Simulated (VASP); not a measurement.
# ScB2 (Fd-3m) in VASP: single point with PBEsol

Aim: the single point of ScB2 with PBEsol.

All numbers are computed with VASP 6.6.1; they aren't measurements. Logs are shortened: lines on timing, memory, paths and dates and some standing lists are left out, and cuts for length are marked.

## 1. The cell of the first run

The structure is cubic, space group Fd-3m (No. 227). The conventional cell has a = 6.126 Å, b = 6.126 Å, c = 6.126 Å, α = 90.00°, β = 90.00°, γ = 90.00°. Within 3.4 Å of Sc (site symmetry -43m) lie 12 B at 2.54 Å and 4 Sc at 2.65 Å. Within 2.9 Å of B (site symmetry -3m) lie 6 B at 2.17 Å and 6 Sc at 2.54 Å.

## 2. Single point, PBEsol

The input, INCAR:

```
PREC     = Accurate       # precision mode
ENCUT    = 500            # plane-wave cutoff, eV
EDIFF    = 1E-6           # SCF threshold, eV
ISMEAR   = 0              # smearing method
SIGMA    = 0.02           # smearing width, eV
LREAL    = F              # projectors in reciprocal space
LASPH    = T              # aspherical terms in the spheres
NELM     = 120            # most SCF steps
ALGO     = Normal         # electronic algorithm
ISIF     = 2              # what is computed and relaxed
LWAVE    = F              # write WAVECAR
LCHARG   = F              # write CHGCAR
GGA      = PS             # functional
NBANDS   = 26             # bands
GGA_COMPAT= F
```

The input, KPOINTS:

```
Automatic mesh
0
Gamma
  6 6 6
```

The input, POSCAR:

```
ScB2
1.0
    0.0000000000      3.0629860000      3.0629860000
    3.0629860000      0.0000000000      3.0629860000
    3.0629860000      3.0629860000      0.0000000000
Sc B
2 4
Direct
    0.2500000000      0.2500000000      0.2500000000
    0.0000000000      0.0000000000      0.0000000000
    0.6250000000      0.6250000000      0.6250000000
    0.1250000000      0.6250000000      0.6250000000
    0.6250000000      0.1250000000      0.6250000000
    0.6250000000      0.6250000000      0.1250000000
```

Potentials or basis: VASP PAW PBE potentials, release 64 (Sc_sv, B).

Started as:

```console
$ cat potpaw_PBE.64/Sc_sv/POTCAR potpaw_PBE.64/B/POTCAR > POTCAR
$ mpirun -np 1 vasp_std > vasp.out
```

OUTCAR:

```text
PREC = Accurate
   ENCUT = 500
   EDIFF = 1E-6
   ISMEAR = 0
   LREAL = F
   LASPH = T
   NELM = 120
   ISIF = 2
   GGA = PS

 ion  position               nearest neighbor table
   1  0.250  0.250  0.250-   6 2.54   5 2.54   4 2.54   3 2.54   4 2.54   5 2.54   3 2.54   4 2.54
                             6 2.54   3 2.54   5 2.54   6 2.54   2 2.65   2 2.65   2 2.65   2 2.65
   2  0.000  0.000  0.000-   6 2.54   5 2.54   6 2.54   3 2.54   4 2.54   6 2.54   3 2.54   4 2.54
                             5 2.54   4 2.54   5 2.54   3 2.54   1 2.65   1 2.65   1 2.65   1 2.65
   3  0.625  0.625  0.625-   4 2.17   5 2.17   6 2.17   6 2.17   5 2.17   4 2.17   2 2.54   1 2.54
                             2 2.54   1 2.54   2 2.54   1 2.54
   4  0.125  0.625  0.625-   3 2.17   6 2.17   5 2.17   3 2.17   5 2.17   6 2.17   1 2.54   2 2.54
                             1 2.54   2 2.54   1 2.54   2 2.54
   5  0.625  0.125  0.625-   3 2.17   6 2.17   3 2.17   4 2.17   6 2.17   4 2.17   1 2.54   1 2.54
                             2 2.54   1 2.54   2 2.54   2 2.54
   6  0.625  0.625  0.125-   3 2.17   3 2.17   4 2.17   5 2.17   5 2.17   4 2.17   1 2.54   2 2.54
                             2 2.54   1 2.54   2 2.54   1 2.54

  LATTYP: Found a face centered cubic cell.
 ALAT       =     6.1259720000

  Lattice vectors:

 A1 = (   0.0000000000,   3.0629860000,   3.0629860000)
 A2 = (   3.0629860000,   0.0000000000,   3.0629860000)
 A3 = (   3.0629860000,   3.0629860000,   0.0000000000)

Analysis of symmetry for initial positions (statically):
=====================================================================
 Subroutine PRICEL returns:
 Original cell was already a primitive cell.

 Routine SETGRP: Setting up the symmetry group for a
 face centered cubic supercell.

 Subroutine GETGRP returns: Found 48 space group operations
 (whereof 24 operations were pure point group operations)
 out of a pool of 48 trial point group operations.

The static configuration has the point symmetry T_d .
 The point group associated with its full space group is O_h .

Analysis of symmetry for dynamics (positions and initial velocities):
=====================================================================
 Subroutine PRICEL returns:
 Original cell was already a primitive cell.

 Routine SETGRP: Setting up the symmetry group for a
 face centered cubic supercell.

 Subroutine GETGRP returns: Found 48 space group operations
 (whereof 24 operations were pure point group operations)
 out of a pool of 48 trial point group operations.

[... 95 lines left out ...]
   LNONCOLLINEAR =      F non collinear calculations
   LSORBIT =      F    spin-orbit coupling
   LASPH  =      T    aspherical Exc in radial PAW
   ENCUT  =  500.0 eV  36.75 Ry    6.06 a.u.   7.90  7.90  7.90*2*pi/ulx,y,z
   NELM   =    120;   NELMIN=  2; NELMDL= -5     # of ELM steps
   EDIFF  = 0.1E-05   stopping-criterion for ELM
   LREAL  =      F    real-space projection
[... 7 lines left out ...]
   TEBEG  =    0.0;   TEEND  =   0.0 temperature during run
   PSTRESS=    0.0 pullay stress
   NELECT =      34.0000    total number of electrons
   NUPDOWN=      -1.0000    fix difference up-down
   EMIN   =  10.00;   EMAX   =-10.00  energy-range for DOS
   EFERMI =   0.00;   METHOD = LEGACY
   ISMEAR =     0;   SIGMA  =   0.02  broadening in eV -4-tet -1-fermi 0-gaus
   EFERMI_NEDOS =   21; number of points for ismear=-14 and -15
   IALGO  =     38    algorithm
   IMIX   =      4    mixing-type and parameters
     AMIX     =   0.40;   BMIX     =  1.00
     AMIX_MAG =   1.60;   BMIX_MAG =  1.00
  volume/ion in A,a.u.               =       9.58        64.64
  Fermi-wavevector in a.u.,A,eV,Ry     =   1.374293  2.597038 25.697083  1.888682
  Thomas-Fermi vector in A             =   2.499733
   LORBIT       =      0    0 simple, 1 ext, 2 COOP (PROOUT), +10 PAW based schemes
   GGA     = PS    functional components
   LHFCALC =     F    Hartree Fock is set to
   AEXX    =    0.0000 exact exchange contribution
   IVDW    =     0    specifies the selected vdW correction
   LEPSILON=     F    determine dielectric tensor
   LRPA    =     F    only Hartree local field effects (RPA)
 non-spin polarized calculation
 Gauss-broadening in eV      SIGMA  =   0.02
  energy-cutoff  :      500.00
  volume of cell :       57.47
 maximum number of plane-waves:      1470
   NGX = 15   NGY = 15   NGZ = 15

 number of electron      33.9999993 magnetization

 Free energy of the ion-electron system (eV)
  ---------------------------------------------------
  ext. energy  EPLUGINS =         0.00000000
  ---------------------------------------------------
  free energy    TOTEN  =       -41.46579856 eV

  energy without entropy =      -41.46479988  energy(sigma->0) =      -41.46529922

 E-fermi :   6.9535     XC(G=0): -12.3566

 val. band max:        6.8572191199   @ k =  -0.1667   0.1667   0.0000
 cond. band min:       6.9630202186   @ k =   0.5000   0.3333   0.0000
 fundamental gap:      0.1058010986
 Fermi energy:         6.9534814931

 k-point     1 :       0.0000    0.0000    0.0000
  band No.  band energies     occupation
      1     -41.1552      2.00000
      2     -40.7181      2.00000
      3     -20.1550      2.00000
      4     -20.1550      2.00000
      5     -20.1550      2.00000
      6     -19.5262      2.00000
[... 453 lines left out ...]
     25      12.5100      0.00000
     26      12.5100      0.00000

------------------------ aborting loop because EDIFF is reached ----------------------------------------

  FORCE on cell =-STRESS in cart. coord.  units (eV):
  Direction    XX          YY          ZZ          XY          YZ          ZX
  --------------------------------------------------------------------------------------
  -------------------------------------------------------------------------------------
  Total       -1.6123251     -1.6123251     -1.6123251     -0.0000000      0.0000000     -0.0000000
  in kB      -44.9467371    -44.9467371    -44.9467371     -0.0000000      0.0000000     -0.0000000
  external PRESSURE =     -44.9467371 kB  Pullay stress =       0.0000000 kB

 VOLUME and BASIS-vectors are now :
 -----------------------------------------------------------------------------
  energy-cutoff  :      500.00
  volume of cell :       57.47
      direct lattice vectors                 reciprocal lattice vectors
     0.000000000  3.062986000  3.062986000    -0.163239401  0.163239401  0.163239401
     3.062986000  0.000000000  3.062986000     0.163239401 -0.163239401  0.163239401
     3.062986000  3.062986000  0.000000000     0.163239401  0.163239401 -0.163239401

 POSITION                                       TOTAL-FORCE (eV/Angst)
 -----------------------------------------------------------------------------------
      1.53149      1.53149      1.53149         0.000000      0.000000      0.000000
      0.00000      0.00000      0.00000        -0.000000     -0.000000     -0.000000
      3.82873      3.82873      3.82873        -0.000000      0.000000     -0.000000
      3.82873      2.29724      2.29724        -0.000000      0.000000     -0.000000
      2.29724      3.82873      2.29724        -0.000000      0.000000     -0.000000
      2.29724      2.29724      3.82873        -0.000000      0.000000     -0.000000
 -----------------------------------------------------------------------------------
    total drift:                               -0.000000     -0.000000      0.000000

  FREE ENERGIE OF THE ION-ELECTRON SYSTEM (eV)
  ---------------------------------------------------
  free  energy   TOTEN  =       -41.4657985596 eV

  energy  without entropy=      -41.4647998842  energy(sigma->0) =      -41.46529922
```

OSZICAR:

```text
N       E                     dE             d eps       ncg     rms          rms(c)
DAV:   1     0.342784655568E+03    0.34278E+03   -0.14737E+04   840   0.135E+03
DAV:   2    -0.186203749199E+02   -0.36141E+03   -0.35214E+03   880   0.479E+02
DAV:   3    -0.439805779647E+02   -0.25360E+02   -0.24422E+02  1318   0.126E+02
DAV:   4    -0.447267618944E+02   -0.74618E+00   -0.74206E+00  1374   0.228E+01
DAV:   5    -0.447340723987E+02   -0.73105E-02   -0.73009E-02  1368   0.253E+00    0.189E+01
DAV:   6    -0.415454387347E+02    0.31886E+01   -0.14736E+01  1312   0.333E+01    0.747E+00
DAV:   7    -0.415046216745E+02    0.40817E-01   -0.66314E-01  1408   0.649E+00    0.509E+00
DAV:   8    -0.414676263315E+02    0.36995E-01   -0.85894E-02  1280   0.248E+00    0.892E-01
DAV:   9    -0.414658095231E+02    0.18168E-02   -0.66596E-03  1328   0.866E-01    0.743E-02
DAV:  10    -0.414657968564E+02    0.12667E-04   -0.30422E-04  1392   0.167E-01    0.218E-02
DAV:  11    -0.414657996692E+02   -0.28128E-05   -0.95771E-06  1184   0.285E-02    0.638E-03
DAV:  12    -0.414657985780E+02    0.10912E-05   -0.96058E-07   768   0.111E-02    0.185E-03
DAV:  13    -0.414657985596E+02    0.18371E-07   -0.23033E-07   648   0.714E-03
   1 F= -.41465799E+02 E0= -.41465299E+02  d E =-.998675E-03
```

stdout:

```text
POSCAR found type information on POSCAR ScB
 POSCAR found :  2 types and       6 ions
 scaLAPACK will be used
 -----------------------------------------------------------------------------
|                                                                             |
|                                                                             |
|     You enforced a specific xc type in the INCAR file but a different       |
|     I HOPE YOU KNOW WHAT YOU ARE DOING!                                     |
|                                                                             |
 -----------------------------------------------------------------------------

 LDA part: xc-table for (Slater+PW92), standard interpolation
 POSCAR, INCAR and KPOINTS ok, starting setup
 FFT: planning ... GRIDC
 FFT: planning ... GRID_SOFT
 FFT: planning ... GRID
 WAVECAR not read
 entering main loop
```

It took 20 s on 1 thread of Intel Xeon (Emerald Rapids), shared host; peak memory 0.18 GiB.

What came out:

```yaml
Free_energy: -41.4658 eV
Pressure: -4.5 GPa
Band_gap_on_the_k_mesh: zero (bands 17 and 18 overlap by 4.20 eV)
```

Levels at points of the mesh, in eV from the Fermi level:
```
           k point  band 14  band 15  band 16  band 17  band 18  band 19  band 20  band 21
(0.00, 0.00, 0.00)    -3.53    -3.53    -2.98    -2.98    -2.98     4.07     4.07     4.07
(0.50, 0.00, 0.00)    -2.87    -2.87    -0.21    -0.21     0.85     3.17     3.17     3.83
(0.50, 0.50, 0.00)    -4.41    -0.21    -0.21     1.22     1.22     1.43     1.43     1.50
```

Caveat: the cell stands under tension; the PAW data sets were made with another functional, which shifts forces and pressure a little.

The gap in the log of VASP goes by the Fermi energy; the results here count the filled bands.